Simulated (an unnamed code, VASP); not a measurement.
# Cu2O (Cuprite): VASP beside the unnamed code

Wanted: the spread between two codes on one cell, functional and k mesh. The cell comes out of the VASP series on this material, whose earlier steps may have relaxed, scaled or displaced it; both programs get it as it stands.

Calculated with the unnamed code; plane waves, with VASP 6.6.1 beside it; single point at PBE and band structure at PBE.

## (1) Starting point

Symmetry: Pn-3m, No. 224, cubic system. Conventional cell: a = 4.308 Å, b = 4.308 Å, c = 4.308 Å, α = 90.00°, β = 90.00°, γ = 90.00°. Nearest to Cu lie 2 O at 1.87 Å. Nearest to O lie 4 Cu at 1.87 Å. Farther neighbours and most contacts between anions are not listed.

## (2) VASP: single point, PBE

With cell and atoms fixed, the geometry can't cause a difference; cores, projectors, grids and the points listed under the comparison can.

Lines of VASP's logs that name or quote its potential files are left out.

Input file INCAR:

```
SYSTEM = Cu2O
PREC = Accurate
ENCUT = 520
EDIFF = 1E-06
NELM = 100
ISMEAR = 0
SIGMA = 0.05
LREAL = .FALSE.
ALGO = Normal
GGA = PE
NBANDS = 34
LASPH = .TRUE.
LORBIT = 11
LWAVE = .FALSE.
LCHARG = .TRUE.
ISIF = 2
LELF = .TRUE.
LVHAR = .TRUE.
```

Input file POSCAR:

```
Cu2O
1.0
    4.3078385414      0.0000000000      0.0000000000
    0.0000000000      4.3078385414      0.0000000000
    0.0000000000      0.0000000000      4.3078385414
Cu O
4 2
Direct
    0.2500000000      0.2500000000      0.2500000000
    0.2500000000      0.7500000000      0.7500000000
    0.7500000000      0.7500000000      0.2500000000
    0.7500000000      0.2500000000      0.7500000000
    0.0000000000      0.0000000000      0.0000000000
    0.5000000000      0.5000000000      0.5000000000
```

Input file KPOINTS:

```
Automatic mesh
0
Gamma
5 5 5
0 0 0
```

Potentials, in the order of the species: Cu and O (PBE family, release 64).

The run is started by

```sh
mpirun -np 4 vasp_std
```

Numbers of over 12 decimals in the logs are rounded to 6 here.

Output:

```text
[banner, memory and clock lines left out]
running    4 mpi-ranks, on    1 nodes
 distrk:  each k-point on    4 cores,    1 groups
 distr:  one band on    1 cores,    4 groups

 POSCAR found type information on POSCAR CuO
 POSCAR found :  2 types and       6 ions
 LDA part: xc-table for (Slater+PW92), standard interpolation
|                                                                             |
|           W    W    AA    RRRRR   N    N  II  N    N   GGGG   !!!           |
|           W    W   A  A   R    R  NN   N  II  NN   N  G    G  !!!           |
|           W    W  A    A  R    R  N N  N  II  N N  N  G       !!!           |
|           W WW W  AAAAAA  RRRRR   N  N N  II  N  N N  G  GGG   !            |
|           WW  WW  A    A  R   R   N   NN  II  N   NN  G    G                |
|           W    W  A    A  R    R  N    N  II  N    N   GGGG   !!!           |
|                                                                             |
|     The number of bands has been changed from the values supplied in        |
|     The orbitals not found in the WAVECAR file will be initialized with     |
|     random numbers, which is usually adequate. For correlated               |
|     calculations, however, you should redo the groundstate calculation.     |
|     I found NBANDS = 34. Now, NBANDS = 36.                                  |
|                                                                             |

 POSCAR, INCAR and KPOINTS ok, starting setup
 FFT: planning ... GRIDC
 FFT: planning ... GRID_SOFT
 FFT: planning ... GRID
 WAVECAR not read
 entering main loop
       N       E                     dE             d eps       ncg     rms          rms(c)
DAV:   1     0.537123860057E+03    0.53712E+03   -0.25269E+04   720   0.241E+03
DAV:   2     0.594380703278E+02   -0.47769E+03   -0.45706E+03   720   0.456E+02
DAV:   3    -0.276672047380E+02   -0.87105E+02   -0.83152E+02   944   0.215E+02
DAV:   4    -0.332723762058E+02   -0.56052E+01   -0.55177E+01  1080   0.603E+01
DAV:   5    -0.333367961449E+02   -0.64420E-01   -0.64380E-01   956   0.775E+00    0.183E+01
DAV:   6    -0.305625495399E+02    0.27742E+01   -0.54992E+01   952   0.136E+02    0.126E+01
DAV:   7    -0.272190540753E+02    0.33435E+01   -0.14021E+01   924   0.894E+01    0.319E+00
DAV:   8    -0.273168434322E+02   -0.97789E-01   -0.17667E+00   868   0.752E+00    0.159E+00
DAV:   9    -0.272952274095E+02    0.21616E-01   -0.10742E-01   960   0.424E+00    0.694E-01
DAV:  10    -0.272878367844E+02    0.73906E-02   -0.43398E-02  1004   0.327E+00    0.289E-01
DAV:  11    -0.272867703655E+02    0.10664E-02   -0.70436E-03  1112   0.952E-01    0.781E-02
DAV:  12    -0.272866807092E+02    0.89656E-04   -0.96240E-04   912   0.316E-01    0.211E-02
DAV:  13    -0.272866917143E+02   -0.11005E-04   -0.13057E-04   976   0.173E-01    0.979E-03
DAV:  14    -0.272866902678E+02    0.14465E-05   -0.12894E-05   800   0.734E-02    0.227E-03
DAV:  15    -0.272866902155E+02    0.52278E-07   -0.19431E-06   484   0.179E-02
   1 F= -.27286690E+02 E0= -.27286690E+02  d E =-.399611E-11
```

Parts of OUTCAR (step 2):

```text
ion  position               nearest neighbor table
   1  0.250  0.250  0.250-   5 1.87   6 1.87
   2  0.250  0.750  0.750-   5 1.87   6 1.87
   3  0.750  0.750  0.250-   5 1.87   6 1.87
   4  0.750  0.250  0.750-   5 1.87   6 1.87
   5  0.000  0.000  0.000-   1 1.87   2 1.87   3 1.87   4 1.87
   6  0.500  0.500  0.500-   1 1.87   2 1.87   3 1.87   4 1.87

  LATTYP: Found a simple cubic cell.
 ALAT       =     4.3078385414

 Subroutine GETGRP returns: Found 48 space group operations
 (whereof 24 operations were pure point group operations)

The static configuration has the point symmetry T_d .
 The point group associated with its full space group is O_h .

 Found     10 irreducible k-points:

   k-points           NKPTS =     10   k-points in BZ     NKDIM =     10   number of bands    NBANDS=     36

   dimension x,y,z NGX =    32 NGY =   32 NGZ =   32
   dimension x,y,z NGXF=    64 NGYF=   64 NGZF=   64

   ENCUT  =  520.0 eV  38.22 Ry    6.18 a.u.   8.01  8.01  8.01*2*pi/ulx,y,z

   NELECT =      56.0000    total number of electrons

 k-points in reciprocal lattice and weights: Automatic mesh
   0.00000000  0.00000000  0.00000000       0.008
   0.20000000  0.00000000  0.00000000       0.048
   0.40000000  0.00000000  0.00000000       0.048
   0.20000000  0.20000000  0.00000000       0.096
   0.40000000  0.20000000  0.00000000       0.192
   0.40000000  0.40000000  0.00000000       0.096
   0.20000000  0.20000000  0.20000000       0.064
   0.40000000  0.20000000  0.20000000       0.192
   0.40000000  0.40000000  0.20000000       0.192
   0.40000000  0.40000000  0.40000000       0.064

 average (electrostatic) potential at core
       1 -66.3125       2 -66.3125       3 -66.3125       4 -66.3125       5 -72.2049
       6 -72.2049

 E-fermi :   4.6599

 k-point     1 :       0.0000    0.0000    0.0000
  band No.  band energies     occupation
    ...
     24       2.9074      2.00000
     25       2.9074      2.00000
     26       4.4049      2.00000
     27       4.4049      2.00000
     28       4.4049      2.00000
     29       4.8711      0.00000
     30       5.7691      0.00000
     31       5.7691      0.00000
     32      12.1532      0.00000
     33      12.1532      0.00000
    ...

 k-point     2 :       0.2000    0.0000    0.0000
  band No.  band energies     occupation
    ...
     24       2.8873      2.00000
     25       2.8873      2.00000
     26       3.4168      2.00000
     27       4.3130      2.00000
     28       4.3130      2.00000
     29       5.2140      0.00000
     30       6.3505      0.00000
     31       6.7811      0.00000
     32      11.6427      0.00000
     33      11.9418      0.00000
    ...

 k-point     3 :       0.4000    0.0000    0.0000
  band No.  band energies     occupation
    ...
     24       2.8064      2.00000
     25       3.1820      2.00000
     26       3.1820      2.00000
     27       4.0916      2.00000
     28       4.0916      2.00000
     29       6.0953      0.00000
     30       6.9959      0.00000
     31       7.7560      0.00000
     32       9.6728      0.00000
     33      11.7032      0.00000
    ...

  Total       -0.0187519     -0.0187519     -0.0187519      0.0000000      0.0000000      0.0000000
  in kB       -0.3758173     -0.3758173     -0.3758173      0.0000000      0.0000000      0.0000000
  external PRESSURE =      -0.3758173 kB  Pullay stress =       0.0000000 kB

  energy-cutoff  :      520.00
  volume of cell :       79.94
      direct lattice vectors                 reciprocal lattice vectors
     4.307838541  0.000000000  0.000000000     0.232134977  0.000000000  0.000000000
     0.000000000  4.307838541  0.000000000     0.000000000  0.232134977  0.000000000
     0.000000000  0.000000000  4.307838541     0.000000000  0.000000000  0.232134977

 POSITION                                       TOTAL-FORCE (eV/Angst)
 -----------------------------------------------------------------------------------
      1.07696      1.07696      1.07696        -0.000000     -0.000000      0.000000
      1.07696      3.23088      3.23088        -0.000000     -0.000000     -0.000000
      3.23088      3.23088      1.07696        -0.000000      0.000000     -0.000000
      3.23088      1.07696      3.23088         0.000000      0.000000      0.000000
      0.00000      0.00000      0.00000         0.000000     -0.000000     -0.000000
      2.15392      2.15392      2.15392         0.000000     -0.000000     -0.000000
 -----------------------------------------------------------------------------------
    total drift:                               -0.000000      0.000000      0.000000

  FREE ENERGIE OF THE ION-ELECTRON SYSTEM (eV)
  ---------------------------------------------------
  free  energy   TOTEN  =       -27.2866902155 eV

  energy  without entropy=      -27.2866902155  energy(sigma->0) =      -27.28669022

 total charge
# of ion       s       p       d       tot
------------------------------------------
    1        0.414   0.305   9.224   9.943
    2        0.414   0.305   9.224   9.943
    3        0.414   0.305   9.224   9.943
    4        0.414   0.305   9.224   9.943
    5        1.544   3.466   0.000   5.010
    6        1.544   3.466   0.000   5.010
--------------------------------------------------
tot          4.744   8.152  36.897  49.793

[... 3 further parts left out ...]
```

This run has no spin polarisation, although Cu can carry a moment.

## (3) the unnamed code: single point, PBE

The unnamed code runs on its default PAW (the set named soft_2) files.

The same cell, functional, mesh and smearing now go to the unnamed code, which takes its cutoff from its data sets.

Input file input.yaml:

```yaml
crystal:
  lattice:
    - [4.3078385414, 0.0, 0.0]
    - [0.0, 4.3078385414, 0.0]
    - [0.0, 0.0, 4.3078385414]
  atoms:
    - { symbol: Cu, position: [0.25, 0.25, 0.25] }
    - { symbol: Cu, position: [0.25, 0.75, 0.75] }
    - { symbol: Cu, position: [0.75, 0.75, 0.25] }
    - { symbol: Cu, position: [0.75, 0.25, 0.75] }
    - { symbol: O, position: [0.0, 0.0, 0.0] }
    - { symbol: O, position: [0.5, 0.5, 0.5] }
hamiltonian:
  xc: pbe
  pseudopotentials: { kind: paw }
kpoints:
  mp_grid: { grid: [5, 5, 5] }
scf:
  occupations: { method: gaussian, width: 0.05 }
  n_extra_bands: 5
output:
  forces: true
  stress: true
  eigenvalues: true
```

The run is started by

```sh
dft run input.yaml --threads 4 --pin off --max-ram 9216MiB --backend cpu --events-out ev --progress --plain --runs-dir out
```

Output:

```text
scf.n_extra_bands = 5 over 44 filled bands (N_el = 88.0): the run solves 49 bands
Engine: dft, aarch64-unknown-linux-gnu
Pseudopotentials: kind: paw
Pseudopotential: Cu, paw, valence charge 19, recommended cutoff 420 eV (normal), Cu.paw
Pseudopotential: O, paw, valence charge 6, recommended cutoff 420 eV (normal), O.paw
Functional definition: PBE
  parameter kappa = 0.804
  parameter beta = 0.066725
  exchange = pbe_x(kappa = kappa, mu = beta*pi^2/3)
  correlation = pbe_c(beta = beta)
Crystal: 6 atoms, lattice volume = 79.943 Å³
Basis set: ecut = 420 eV, 1551 PW (Γ), exchange–correlation on 60×60×60 points (8 copies of the dense FFT grid, shifted against one another)
Bands: 49, of which v1, the nominal top of the filled ones, is band 44 counted from 1 (43 counted from 0)
Symmetry: 48 space group operations
Space group: Pn-3m (ITA 224), of the structure as read, at distance tolerance 4.3e-5 Å
k-points: 10 of 125
Non-local potential: Cu, projectors of the file, l = 0: 3, l = 1: 2, l = 2: 3, l = 3: 1
Non-local potential: O, projectors of the file, l = 0: 2, l = 1: 2, l = 2: 1
PAW form: soft (Blöchl's): semilocal exchange-correlation on the pseudo side does not see the compensation charge
PAW one-centre angular grid: Cu, 590 points (default); XC on 64 Gauss nodes
PAW one-centre angular grid: O, 110 points (default); XC on 64 Gauss nodes
Initial density: superposition of atomic densities (neutral atoms: chi_scale 0, normalization atom), corrected by the library's trained network
Initial wavefunctions: pseudopotential atomic-orbital guess
Functional: x = pbe(κ = 0.804, μ = 0.219515), c = pbe(β = 0.066725)
SCF iter   1: F=—  HF=-27632.987145 eV  |F-HF|=—  |Δ(HF+E_count)|=         —  Δρ=1.60e-3  dr2=8.95e-4  ethr=1.77e-3  ⟨swp⟩=6.1  Hψ=1791  notcnv=0
preconditioner: auto → Resta (q_TF=auto, 2.772 Å⁻¹)  ε∞=17.3  [insulator: Δε(μ)=0.464 eV  Ē_g=7.690 eV  σ=0.050 eV  W_gap=1.00  n_scr=26 (ndim 8)  ℏωp=31.1 eV  f_vac=0.024  D(μ)=0.00/eV (n_scr^D=0)  ε∞_Penn≈17.3]
SCF iter   2: F=—  HF=-27632.987602 eV  |F-HF|=—  |Δ(HF+E_count)|=   4.58e-4  Δρ=6.52e-4  dr2=1.70e-4  ethr=1.02e-6  ⟨swp⟩=2.9  Hψ=1012  notcnv=0
SCF iter   3: F=—  HF=-27632.987777 eV  |F-HF|=—  |Δ(HF+E_count)|=   1.75e-4  Δρ=7.57e-4  dr2=2.60e-4  ethr=1.94e-7  ⟨swp⟩=2.0  Hψ=921  notcnv=0
SCF iter   4: F=—  HF=-27632.987786 eV  |F-HF|=—  |Δ(HF+E_count)|=   8.87e-6  Δρ=1.44e-4  dr2=1.17e-5  ethr=1.94e-7  ⟨swp⟩=2.0  Hψ=691  notcnv=0
SCF iter   5: F=—  HF=-27632.987639 eV  |F-HF|=—  |Δ(HF+E_count)|=   1.47e-4  Δρ=1.16e-4  dr2=1.03e-5  ethr=1.33e-8  ⟨swp⟩=2.0  Hψ=761  notcnv=0
SCF iter   6: F=—  HF=-27632.987638 eV  |F-HF|=—  |Δ(HF+E_count)|=   1.89e-6  Δρ=4.05e-5  dr2=1.18e-6  ethr=1.17e-8  ⟨swp⟩=2.0  Hψ=758  notcnv=0
SCF iter   7: F=—  HF=-27632.987637 eV  |F-HF|=—  |Δ(HF+E_count)|=   7.14e-8  Δρ=1.72e-5  dr2=1.20e-7  ethr=1.34e-9  ⟨swp⟩=2.0  Hψ=717  notcnv=0
SCF iter   8: F=-27632.987638 eV  HF=-27632.987638 eV  |F-HF|=1.47e-8  |Δ(HF+E_count)|=   1.00e-7  Δρ=9.82e-6  dr2=4.19e-8  ethr=1.14e-10  ⟨swp⟩=5.9  Hψ=1702  notcnv=0
SCF 1 converged in 8 iterations: F = -27632.987638 eV  dr2 = 4.19e-8
  greatest PAW one-centre occupation: 1.000 electrons in one spin orbital (limit 2), on the Cu atom at site 3 (counted from 0), in its partial waves of l = 0
SCF converged after 8 iterations
Free energy (F): -27632.987638 eV
Harris-Foulkes:  -27632.987638 eV  (|F-HF|=1.47e-8)
Internal energy: -27632.987638 eV  (E = F + TS)
E sigma→0 (E₀):  -27632.987638 eV
Fermi energy:    10.658169 eV
--- Per-component energies (eV) ---
  E_band       = -1869.463602
  E_kinetic    = 1542.662836
  E_local      = -19972.761684  (includes V_loc(G=0)·N_el)
  E_nonlocal   = 1677.645522
  E_hartree    = 8714.439513
  E_xc         = -497.567328
  E_vxc        = -639.507166  (∫ρ·V_xc dr)
  E_paw        = -6983.192094  (= ΣΔE_a)
  E_vpaw       = -1906.413134  (= ΣTr[D̂ρ^β])
  E_aug_tail   = 0.005634  (compensation charges beyond the density's cutoff)
  E_ewald      = -12114.220038
  E_smearing   = -0.000000  (= −TS)
  E_closure    = 0.000000  (closes the sum)
  Σ components = -27632.987638   (vs F -27632.987638, Δ=0.00e0)
--- Forces (eV/Å), atoms counted from 1 ---
  atom   1  Cu     0.00000000    -0.00000000     0.00000000
  atom   2  Cu     0.00000000    -0.00000000     0.00000000
  atom   3  Cu     0.00000000     0.00000000    -0.00000000
  atom   4  Cu     0.00000000    -0.00000000     0.00000000
  atom   5  O      0.00000000     0.00000000     0.00000000
  atom   6  O      0.00000000     0.00000000    -0.00000000
  max |Σ_I F_I| component: 2.31e-18 eV/Å
--- Stress (GPa, compression-positive) ---
       -0.693309       0.000000       0.000000
        0.000000      -0.693309       0.000000
        0.000000       0.000000      -0.693309
  P = ⅓ Tr σ = -0.6933 GPa (-6.933 kbar)
--- Band table (eV; the first three rows and the last of 10) ---
  k-point 0: bands = [... 40 lower, 8.9457, 10.4244, 10.4244, 10.4244, 10.8862, 11.7502, 11.7502, 18.1334, ... 1 higher]
  k-point 1: bands = [... 40 lower, 8.9202, 9.4261, 10.3318, 10.3318, 11.2258, 12.3363, 12.7750, 17.6237, ... 1 higher]
  k-point 2: bands = [... 40 lower, 9.2013, 9.2013, 10.1095, 10.1095, 12.1007, 12.9958, 13.7457, 15.6621, ... 1 higher]
  k-point 9: bands = [... 40 lower, 9.5192, 9.6052, 9.7978, 9.7978, 12.8593, 13.1546, 13.1546, 14.6584, ... 1 higher]
```

The job ended after 0.92 s (4 threads of Arm Neoverse V1, shared host; peak memory 0.38 GiB).

Reading the cycles: dr2 is the Hartree energy of the density residual (eV), the measure of convergence; HF is the Harris–Foulkes estimate of the energy, which meets the free energy F at convergence.

The run ends at a pressure of -0.69 GPa.

## (4) Differences

Known differences besides the PAW data sets themselves: the data sets hold 88 valence electrons in the unnamed code (default PAW (the set named soft_2) files) and 56 in VASP; the cutoff is 420 eV in the unnamed code and 520 eV in VASP. Total energies have different zeros and are not compared.

The two programs side by side:

```csv
quantity,unnamed code,VASP,difference
pressure (GPa),-0.69,-0.04,-0.66
gap on the k mesh (eV),0.462,0.466,-0.004
```

The unnamed code's pressure holds a Pulay correction of 0.39 GPa; VASP's holds none.

## (5) Looking for the cause

An all-electron run, which needs no data sets, serves as referee.

```csv
run,difference in gap on the k mesh (eV)
as above,-0.0044
The unnamed code's all-electron LAPW method,-1.8e-4
```

The further unnamed-code run took 12 s on 4 threads of Arm Neoverse V1, shared host.

## (6) the unnamed code: band structure, PBE

Levels along a path test the potential and the projectors away from the mesh points.

The cell comes out of the VASP series on this material, whose earlier steps may have relaxed, scaled or displaced it; both programs get it as it stands.

input.yaml, the sections that differ from step 3:

```yaml
kpoints:
  mp_grid: { grid: [5, 5, 5] }
  band_path:
    path:
      - [0.0, 0.0, 0.0]
      - [0.0, 0.1, 0.0]
      - [0.0, 0.2, 0.0]
      - [0.0, 0.3, 0.0]
      - [0.0, 0.43333, 0.0]
      - [0.0, 0.5, 0.0]
      - [0.1, 0.5, 0.0]
      - [0.2, 0.5, 0.0]
      - [0.33333, 0.5, 0.0]
      - [0.43333, 0.5, 0.0]
      - [0.5, 0.5, 0.0]
      - [0.36667, 0.36667, 0.0]
      - [0.26667, 0.26667, 0.0]
      - [0.16667, 0.16667, 0.0]
      - [0.06667, 0.06667, 0.0]
      - [0.03333, 0.03333, 0.03333]
      - [0.13333, 0.13333, 0.13333]
      - [0.23333, 0.23333, 0.23333]
      - [0.33333, 0.33333, 0.33333]
      - [0.46667, 0.46667, 0.46667]
      - [0.46667, 0.5, 0.46667]
      - [0.36667, 0.5, 0.36667]
      - [0.23333, 0.5, 0.23333]
      - [0.13333, 0.5, 0.13333]
      - [0.03333, 0.5, 0.03333]
      - [0.5, 0.5, 0.03333]
      - [0.5, 0.5, 0.16667]
      - [0.5, 0.5, 0.26667]
      - [0.5, 0.5, 0.36667]
      - [0.5, 0.5, 0.5]
    npoints: 1
scf:
  occupations: { method: gaussian, width: 0.05 }
  n_extra_bands: 9
# crystal, hamiltonian, output: as in step 3
```

Output:

```text
[...]
Crystal: 6 atoms, lattice volume = 79.943 Å³
Basis set: ecut = 420 eV, 1551 PW (Γ), exchange–correlation on 60×60×60 points (8 copies of the dense FFT grid, shifted against one another)
Bands: 53, of which v1, the nominal top of the filled ones, is band 44 counted from 1 (43 counted from 0)
Symmetry: 48 space group operations
[...]
k-points: 10 of 125
[...]
k-point 0: bands = [... 40 lower, 8.9457, 10.4244, 10.4244, 10.4244, 10.8861, 11.7502, 11.7502, 18.1333, ... 5 higher]
  k-point 1: bands = [... 40 lower, 8.9202, 9.4261, 10.3318, 10.3318, 11.2258, 12.3363, 12.7750, 17.6237, ... 5 higher]
  k-point 2: bands = [... 40 lower, 9.2013, 9.2013, 10.1094, 10.1094, 12.1007, 12.9958, 13.7457, 15.6621, ... 5 higher]
  k-point 9: bands = [... 40 lower, 9.5192, 9.6052, 9.7978, 9.7978, 12.8593, 13.1546, 13.1546, 14.6583, ... 5 higher]
[key lines of the parts left out:]
SCF converged after 8 iterations
Free energy (F): -27632.987638 eV
Fermi energy:    10.658159 eV
P = ⅓ Tr σ = -0.6933 GPa (-6.933 kbar)
```

Run time: 1.8 s. Hardware: 4 threads; peak memory 0.39 GiB; 6.2 s of CPU time.

(Part 1 of 2 ends here.)

[Lines on the potential files, build, host, timing and source positions are cut from VASP's logs without a mark.]

[Logs are printed without paths, hosts, clocks, repeated set-up lines and the standing remarks that a program may print on its own settings, such as how far it seeks lower states.]

[Hosts, paths, dates, database ids (printed as entryN), source tags and the programs' standing remarks are cut or masked in the printed files.]
